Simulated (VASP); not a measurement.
# LuRu3C (Pm-3m) in VASP: further runs, part 2 of 3

VASP 6.6.1. Earlier steps stand in the parts before.

## 3. Single point, PBEsol

Contents of INCAR:

```
ALGO = Normal
EDIFF = 1E-7
ENCUT = 520
GGA = PS
ISIF = 2
ISMEAR = -1
LASPH = T
LCHARG = F
LREAL = F
LWAVE = F
NBANDS = 44
NELM = 100
PREC = Accurate
SIGMA = 0.3
```

Contents of KPOINTS:

```
k-points
0
Gamma
  5 5 5
```

Contents of POSCAR:

```
LuRu3C
1.0
    4.1024540000      0.0000000000      0.0000000000
    0.0000000000      4.1024540000      0.0000000000
    0.0000000000      0.0000000000      4.1024540000
Lu Ru C
1 3 1
Direct
    0.5000000000      0.5000000000      0.5000000000
    0.5000000000      0.0000000000      0.0000000000
    0.0000000000      0.5000000000      0.0000000000
    0.0000000000      0.0000000000      0.5000000000
    0.0000000000      0.0000000000      0.0000000000
```

Potentials or basis: VASP PAW PBE potentials, release 64 (Lu, Ru_pv, C).

Command:

```sh
$ cat potpaw_PBE.64/Lu/POTCAR potpaw_PBE.64/Ru_pv/POTCAR potpaw_PBE.64/C/POTCAR > POTCAR
$ mpirun -np 1 vasp_std > vasp.out
```

OUTCAR:

```text
EDIFF = 1E-7
   ENCUT = 520
   GGA = PS
   ISIF = 2
   ISMEAR = -1
   LASPH = T
   LREAL = F
   NELM = 100
   PREC = Accurate

 ion  position               nearest neighbor table
   1  0.500  0.500  0.500-   2 2.90   3 2.90   4 2.90   2 2.90   3 2.90   2 2.90   4 2.90   2 2.90
                             3 2.90   4 2.90   3 2.90   4 2.90
   2  0.500  0.000  0.000-   5 2.05   5 2.05   4 2.90   1 2.90   1 2.90   4 2.90   1 2.90   3 2.90
                             1 2.90   3 2.90   4 2.90   3 2.90   4 2.90   3 2.90
   3  0.000  0.500  0.000-   5 2.05   5 2.05   4 2.90   1 2.90   1 2.90   4 2.90   2 2.90   4 2.90
                             2 2.90   4 2.90   1 2.90   2 2.90   1 2.90   2 2.90
   4  0.000  0.000  0.500-   5 2.05   5 2.05   3 2.90   1 2.90   2 2.90   3 2.90   2 2.90   1 2.90
                             3 2.90   3 2.90   1 2.90   2 2.90   2 2.90   1 2.90
   5  0.000  0.000  0.000-   2 2.05   3 2.05   4 2.05   4 2.05   3 2.05   2 2.05

  LATTYP: Found a simple cubic cell.
 ALAT       =     4.1024540000

  Lattice vectors:

 A1 = (   4.1024540000,   0.0000000000,   0.0000000000)
 A2 = (   0.0000000000,   4.1024540000,   0.0000000000)
 A3 = (   0.0000000000,   0.0000000000,   4.1024540000)

Analysis of symmetry for initial positions (statically):
=====================================================================
 Subroutine PRICEL returns:
 Original cell was already a primitive cell.

 Routine SETGRP: Setting up the symmetry group for a
 simple cubic supercell.

 Subroutine GETGRP returns: Found 48 space group operations
 (whereof 48 operations were pure point group operations)
 out of a pool of 48 trial point group operations.

The static configuration has the point symmetry O_h .

Analysis of symmetry for dynamics (positions and initial velocities):
=====================================================================
 Subroutine PRICEL returns:
 Original cell was already a primitive cell.

 Routine SETGRP: Setting up the symmetry group for a
 simple cubic supercell.

 Subroutine GETGRP returns: Found 48 space group operations
 (whereof 48 operations were pure point group operations)
 out of a pool of 48 trial point group operations.

The dynamic configuration has the point symmetry O_h .

 Subroutine INISYM returns: Found 48 space group operations
 (whereof 48 operations are pure point group operations),
 and found     1 'primitive' translations

----------------------------------------------------------------------------------------

                                     Primitive cell

  volume of cell :      69.0448

  direct lattice vectors                    reciprocal lattice vectors
     4.102454000  0.000000000  0.000000000     0.243756542  0.000000000  0.000000000
     0.000000000  4.102454000  0.000000000     0.000000000  0.243756542  0.000000000
     0.000000000  0.000000000  4.102454000     0.000000000  0.000000000  0.243756542

  length of vectors
     4.102454000  4.102454000  4.102454000     0.243756542  0.243756542  0.243756542

  position of ions in fractional coordinates (direct lattice)
     0.500000000  0.500000000  0.500000000
     0.500000000  0.000000000  0.000000000
     0.000000000  0.500000000  0.000000000
     0.000000000  0.000000000  0.500000000
     0.000000000  0.000000000  0.000000000

[... 37 lines left out ...]
  0.200000  0.000000  0.000000      6.000000
  0.400000  0.000000  0.000000      6.000000
  0.200000  0.200000  0.000000     12.000000
  0.400000  0.200000  0.000000     24.000000
  0.400000  0.400000  0.000000     12.000000
  0.200000  0.200000  0.200000      8.000000
  0.400000  0.200000  0.200000     24.000000
  0.400000  0.400000  0.200000     24.000000
  0.400000  0.400000  0.400000      8.000000
   k-points           NKPTS =     10   k-points in BZ     NKDIM =     10   number of bands    NBANDS=     44
   number of dos      NEDOS =    301   number of ions     NIONS =      5
   total plane-waves  NPLWV =  32768
   dimension x,y,z NGX =    32 NGY =   32 NGZ =   32
   dimension x,y,z NGXF=    64 NGYF=   64 NGZF=   64
   ions per type =               1   3   1
   NGX,Y,Z   is equivalent  to a cutoff of  12.97, 12.97, 12.97 a.u.
   NGXF,Y,Z  is equivalent  to a cutoff of  25.94, 25.94, 25.94 a.u.
 SYSTEM =  unknown system
   PREC   = accura    normal or accurate (medium, high low for compatibility)
   ISTART =      0    job   : 0-new  1-cont  2-samecut
   ICHARG =      2    charge: 1-file 2-atom 10-const
   ISPIN  =      1    spin polarized calculation?
   LNONCOLLINEAR =      F non collinear calculations
   LSORBIT =      F    spin-orbit coupling
   LASPH  =      T    aspherical Exc in radial PAW
   ENCUT  =  520.0 eV  38.22 Ry    6.18 a.u.   7.63  7.63  7.63*2*pi/ulx,y,z
   NELM   =    100;   NELMIN=  2; NELMDL= -5     # of ELM steps
   EDIFF  = 0.1E-06   stopping-criterion for ELM
   LREAL  =      F    real-space projection
   EDIFFG = 0.1E-05   stopping-criterion for IOM
   NSW    =      0    number of steps for IOM
   IBRION =     -1    ionic relax: 0-MD 1-quasi-New 2-CG
   NFREE  =      0    steps in history (QN), initial steepest desc. (CG)
   ISIF   =      2    stress and relaxation
   ISYM   =      2    0-nonsym 1-usesym 2-fastsym
   POTIM  = 0.5000    time-step for ionic-motion
   TEBEG  =    0.0;   TEEND  =   0.0 temperature during run
   PSTRESS=    0.0 pullay stress
   NELECT =      71.0000    total number of electrons
   NUPDOWN=      -1.0000    fix difference up-down
   EMIN   =  10.00;   EMAX   =-10.00  energy-range for DOS
   EFERMI =   0.00;   METHOD = LEGACY
   ISMEAR =    -1;   SIGMA  =   0.30  broadening in eV -4-tet -1-fermi 0-gaus
   EFERMI_NEDOS =   21; number of points for ismear=-14 and -15
   IALGO  =     38    algorithm
   IMIX   =      4    mixing-type and parameters
     AMIX     =   0.40;   BMIX     =  1.00
     AMIX_MAG =   1.60;   BMIX_MAG =  1.00
  volume/ion in A,a.u.               =      13.81        93.19
  Fermi-wavevector in a.u.,A,eV,Ry     =   1.652408  3.122598 37.150047  2.730451
  Thomas-Fermi vector in A             =   2.741022
   LORBIT       =      0    0 simple, 1 ext, 2 COOP (PROOUT), +10 PAW based schemes
   GGA     = PS    functional components
   LHFCALC =     F    Hartree Fock is set to
   AEXX    =    0.0000 exact exchange contribution
   IVDW    =     0    specifies the selected vdW correction
   LEPSILON=     F    determine dielectric tensor
   LRPA    =     F    only Hartree local field effects (RPA)
 non-spin polarized calculation
  energy-cutoff  :      520.00
  volume of cell :       69.04
 maximum number of plane-waves:      1876
 NGX is ok and might be reduce to    32
   NGX = 15   NGY = 15   NGZ = 15

 number of electron      71.0000042 magnetization

 Free energy of the ion-electron system (eV)
  ---------------------------------------------------
  ext. energy  EPLUGINS =         0.00000000
  ---------------------------------------------------
  free energy    TOTEN  =       -46.85752041 eV

  energy without entropy =      -45.80920020  energy(sigma->0) =      -46.33336030

 E-fermi :   8.8943     XC(G=0): -13.5050

 val. band max:        8.8924889331   @ k =   0.4000   0.0000   0.0000
 cond. band min:       9.1995808072   @ k =   0.4000   0.4000   0.4000
 fundamental gap:      0.3070918741
 Fermi energy:         8.8943387782

 k-point     1 :       0.0000    0.0000    0.0000
  band No.  band energies     occupation
      1     -45.9865      2.00000
      2     -33.9937      2.00000
      3     -33.9937      2.00000
      4     -33.9937      2.00000
      5     -33.3877      2.00000
      6     -33.3877      2.00000
[... 459 lines left out ...]
     43      15.5841      0.00000
     44      15.5841      0.00000

------------------------ aborting loop because EDIFF is reached ----------------------------------------

  FORCE on cell =-STRESS in cart. coord.  units (eV):
  Direction    XX          YY          ZZ          XY          YZ          ZX
  --------------------------------------------------------------------------------------
  -------------------------------------------------------------------------------------
  Total       -0.7689086     -0.7689086     -0.7689086      0.0000000     -0.0000000      0.0000000
  in kB      -17.8424349    -17.8424349    -17.8424349      0.0000000     -0.0000000      0.0000000
  external PRESSURE =     -17.8424349 kB  Pullay stress =       0.0000000 kB

 VOLUME and BASIS-vectors are now :
 -----------------------------------------------------------------------------
  energy-cutoff  :      520.00
  volume of cell :       69.04
      direct lattice vectors                 reciprocal lattice vectors
     4.102454000  0.000000000  0.000000000     0.243756542  0.000000000  0.000000000
     0.000000000  4.102454000  0.000000000     0.000000000  0.243756542  0.000000000
     0.000000000  0.000000000  4.102454000     0.000000000  0.000000000  0.243756542

 POSITION                                       TOTAL-FORCE (eV/Angst)
 -----------------------------------------------------------------------------------
      2.05123      2.05123      2.05123         0.000000      0.000000      0.000000
      2.05123      0.00000      0.00000         0.000000      0.000000      0.000000
      0.00000      2.05123      0.00000         0.000000      0.000000      0.000000
      0.00000      0.00000      2.05123         0.000000      0.000000      0.000000
      0.00000      0.00000      0.00000         0.000000      0.000000      0.000000
 -----------------------------------------------------------------------------------
    total drift:                                0.000000      0.000000     -0.000000

  FREE ENERGIE OF THE ION-ELECTRON SYSTEM (eV)
  ---------------------------------------------------
  free  energy   TOTEN  =       -46.8575204100 eV

  energy  without entropy=      -45.8092001988  energy(sigma->0) =      -46.33336030
```

OSZICAR:

```text
N       E                     dE             d eps       ncg     rms          rms(c)
DAV:   1     0.682855719404E+03    0.68286E+03   -0.36454E+04  1380   0.455E+03
DAV:   2     0.227136643733E+02   -0.66014E+03   -0.63668E+03  1080   0.839E+02
DAV:   3    -0.449609835454E+02   -0.67675E+02   -0.64386E+02  1052   0.159E+02
DAV:   4    -0.509037036187E+02   -0.59427E+01   -0.58577E+01  1356   0.400E+01
DAV:   5    -0.510909578687E+02   -0.18725E+00   -0.18690E+00  1232   0.588E+00    0.316E+01
DAV:   6    -0.473926411817E+02    0.36983E+01   -0.27727E+01  1116   0.395E+01    0.683E+00
DAV:   7    -0.468771854095E+02    0.51546E+00   -0.32557E+00  1312   0.534E+01    0.589E+00
DAV:   8    -0.468681370212E+02    0.90484E-02   -0.64872E-01  1324   0.845E+00    0.228E+00
DAV:   9    -0.468567887461E+02    0.11348E-01   -0.74113E-02  1068   0.148E+00    0.305E-01
DAV:  10    -0.468574628194E+02   -0.67407E-03   -0.58375E-03  1416   0.534E-01    0.169E-01
DAV:  11    -0.468575227283E+02   -0.59909E-04   -0.52779E-04  1124   0.133E-01    0.458E-02
DAV:  12    -0.468575258021E+02   -0.30737E-05   -0.49818E-05  1272   0.537E-02    0.182E-02
DAV:  13    -0.468575205901E+02    0.52120E-05   -0.14323E-05  1168   0.228E-02    0.504E-03
DAV:  14    -0.468575206447E+02   -0.54584E-07   -0.13642E-06  1356   0.106E-02    0.290E-03
DAV:  15    -0.468575202956E+02    0.34903E-06   -0.52081E-07  1112   0.930E-03    0.228E-03
DAV:  16    -0.468575204224E+02   -0.12680E-06   -0.66915E-08   580   0.466E-03    0.391E-04
DAV:  17    -0.468575204100E+02    0.12426E-07   -0.52934E-08   524   0.129E-03
   1 F= -.46857520E+02 E0= -.46333360E+02  d E =-.104832E+01
```

stdout:

```text
POSCAR found type information on POSCAR LuRuC
 POSCAR found :  3 types and       5 ions
 scaLAPACK will be used
 -----------------------------------------------------------------------------
|                                                                             |
|                                                                             |
|     You enforced a specific xc type in the INCAR file but a different       |
|     I HOPE YOU KNOW WHAT YOU ARE DOING!                                     |
|                                                                             |
 -----------------------------------------------------------------------------

 LDA part: xc-table for (Slater+PW92), standard interpolation
 POSCAR, INCAR and KPOINTS ok, starting setup
 FFT: planning ... GRIDC
 FFT: planning ... GRID_SOFT
 FFT: planning ... GRID
 WAVECAR not read
 entering main loop
```

Wall time 36 s (1 thread of Intel Xeon Platinum 8259CL at 2.50GHz (Skylake/Cascade Lake), shared host); peak memory 0.2 GiB.

What came out:

| Property | Result |
| --- | --- |
| Free energy | -46.8575 eV |
| Pressure | -1.8 GPa |
| Band gap on the k mesh | zero (an odd number of electrons rules out a gap without spin polarisation) |

Caveat: so wide a smearing shifts energies and pressures; the PAW data sets were made with another functional, which shifts forces and pressure a little; spin-orbit coupling is left out, which moves the levels of the heavy elements.

## 4. Single point, PBEsol

Contents of INCAR:

```
PREC = Accurate
ENCUT = 520
EDIFF = 1E-7
ISMEAR = -1
SIGMA = 0.2
LREAL = F
LASPH = T
NELM = 60
ALGO = Normal
ISIF = 2
LWAVE = F
LCHARG = F
GGA = PS
NBANDS = 44
```

Contents of KPOINTS:

```
regular mesh
0
Gamma
  5 5 5
```

POSCAR is that of step 3.

Potentials or basis: VASP PAW PBE potentials, release 64 (Lu, Ru_pv, C).

Command:

```sh
$ cat potpaw_PBE.64/Lu/POTCAR potpaw_PBE.64/Ru_pv/POTCAR potpaw_PBE.64/C/POTCAR > POTCAR
$ mpirun -np 1 vasp_std > vasp.out
```

OUTCAR:

```text
PREC = Accurate
   ENCUT = 520
   EDIFF = 1E-7
   ISMEAR = -1
   LREAL = F
   LASPH = T
   NELM = 60
   ISIF = 2
   GGA = PS

 ion  position               nearest neighbor table
   1  0.500  0.500  0.500-   2 2.90   3 2.90   4 2.90   2 2.90   3 2.90   2 2.90   4 2.90   2 2.90
                             3 2.90   4 2.90   3 2.90   4 2.90
   2  0.500  0.000  0.000-   5 2.05   5 2.05   4 2.90   1 2.90   1 2.90   4 2.90   1 2.90   3 2.90
                             1 2.90   3 2.90   4 2.90   3 2.90   4 2.90   3 2.90
   3  0.000  0.500  0.000-   5 2.05   5 2.05   4 2.90   1 2.90   1 2.90   4 2.90   2 2.90   4 2.90
                             2 2.90   4 2.90   1 2.90   2 2.90   1 2.90   2 2.90
   4  0.000  0.000  0.500-   5 2.05   5 2.05   3 2.90   1 2.90   2 2.90   3 2.90   2 2.90   1 2.90
                             3 2.90   3 2.90   1 2.90   2 2.90   2 2.90   1 2.90
   5  0.000  0.000  0.000-   2 2.05   3 2.05   4 2.05   4 2.05   3 2.05   2 2.05

  LATTYP: Found a simple cubic cell.
 ALAT       =     4.1024540000

  Lattice vectors:

 A1 = (   4.1024540000,   0.0000000000,   0.0000000000)
 A2 = (   0.0000000000,   4.1024540000,   0.0000000000)
 A3 = (   0.0000000000,   0.0000000000,   4.1024540000)

Analysis of symmetry for initial positions (statically):
[... 167 lines left out ...]
 cond. band min:       8.8801686197   @ k =   0.4000   0.0000   0.0000
 fundamental gap:      0.1056317698
 Fermi energy:         8.7927861938

 k-point     1 :       0.0000    0.0000    0.0000
  band No.  band energies     occupation
      1     -45.9585      2.00000
      2     -34.0152      2.00000
      3     -34.0152      2.00000
      4     -34.0152      2.00000
      5     -33.4013      2.00000
      6     -33.4013      2.00000
[... 459 lines left out ...]
     43      15.5989      0.00000
     44      15.5989      0.00000

------------------------ aborting loop because EDIFF is reached ----------------------------------------

  FORCE on cell =-STRESS in cart. coord.  units (eV):
  Direction    XX          YY          ZZ          XY          YZ          ZX
  --------------------------------------------------------------------------------------
  -------------------------------------------------------------------------------------
  Total       -1.2045416     -1.2045416     -1.2045416      0.0000000      0.0000000      0.0000000
  in kB      -27.9512499    -27.9512499    -27.9512499      0.0000000      0.0000000      0.0000000
  external PRESSURE =     -27.9512499 kB  Pullay stress =       0.0000000 kB

 VOLUME and BASIS-vectors are now :
 -----------------------------------------------------------------------------
  energy-cutoff  :      520.00
  volume of cell :       69.04
      direct lattice vectors                 reciprocal lattice vectors
     4.102454000  0.000000000  0.000000000     0.243756542  0.000000000  0.000000000
     0.000000000  4.102454000  0.000000000     0.000000000  0.243756542  0.000000000
     0.000000000  0.000000000  4.102454000     0.000000000  0.000000000  0.243756542

 POSITION                                       TOTAL-FORCE (eV/Angst)
 -----------------------------------------------------------------------------------
      2.05123      2.05123      2.05123         0.000000      0.000000      0.000000
      2.05123      0.00000      0.00000         0.000000      0.000000      0.000000
      0.00000      2.05123      0.00000         0.000000      0.000000      0.000000
      0.00000      0.00000      2.05123         0.000000      0.000000      0.000000
      0.00000      0.00000      0.00000         0.000000      0.000000      0.000000
 -----------------------------------------------------------------------------------
    total drift:                                0.000000      0.000000     -0.000000

  FREE ENERGIE OF THE ION-ELECTRON SYSTEM (eV)
  ---------------------------------------------------
  free  energy   TOTEN  =       -46.5647070588 eV

  energy  without entropy=      -46.0918517480  energy(sigma->0) =      -46.32827940
```

OSZICAR:

```text
N       E                     dE             d eps       ncg     rms          rms(c)
DAV:   1     0.682980739448E+03    0.68298E+03   -0.36454E+04  1380   0.455E+03
DAV:   2     0.229134098808E+02   -0.66007E+03   -0.63661E+03  1080   0.840E+02
DAV:   3    -0.447201703968E+02   -0.67634E+02   -0.64419E+02  1052   0.159E+02
DAV:   4    -0.506504266997E+02   -0.59303E+01   -0.58474E+01  1356   0.400E+01
DAV:   5    -0.508377743558E+02   -0.18735E+00   -0.18700E+00  1232   0.588E+00    0.316E+01
DAV:   6    -0.470914075604E+02    0.37464E+01   -0.27697E+01  1124   0.406E+01    0.671E+00
DAV:   7    -0.465824776957E+02    0.50893E+00   -0.31467E+00  1292   0.502E+01    0.583E+00
DAV:   8    -0.465763729395E+02    0.61048E-02   -0.63220E-01  1244   0.521E+00    0.202E+00
DAV:   9    -0.465641489771E+02    0.12224E-01   -0.62149E-02  1244   0.217E+00    0.302E-01
DAV:  10    -0.465646638221E+02   -0.51484E-03   -0.51185E-03  1308   0.478E-01    0.140E-01
DAV:  11    -0.465647162504E+02   -0.52428E-04   -0.63470E-04  1204   0.166E-01    0.433E-02
DAV:  12    -0.465647116294E+02    0.46210E-05   -0.56423E-05  1348   0.898E-02    0.184E-02
DAV:  13    -0.465647073536E+02    0.42758E-05   -0.12678E-05  1316   0.238E-02    0.546E-03
DAV:  14    -0.465647072647E+02    0.88898E-07   -0.15062E-06  1216   0.708E-03    0.253E-03
DAV:  15    -0.465647069860E+02    0.27866E-06   -0.46980E-07  1072   0.975E-03    0.165E-03
DAV:  16    -0.465647070588E+02   -0.72790E-07   -0.53576E-08   548   0.565E-03
   1 F= -.46564707E+02 E0= -.46328279E+02  d E =-.472855E+00
```

Run time: 65 s. Hardware: 1 thread of Intel Xeon Platinum 8259CL at 2.50GHz (Skylake/Cascade Lake), shared host; peak memory 0.19 GiB.

Results:

```
Free energy            : -46.5647 eV
Pressure               : -2.8 GPa
Band gap on the k mesh : zero (an odd number of electrons rules out a gap without spin polarisation)
```

Caveat: the PAW data sets were made with another functional, which shifts forces and pressure a little; spin-orbit coupling is left out, which moves the levels of the heavy elements.

(Part 2 of 3 ends here.)
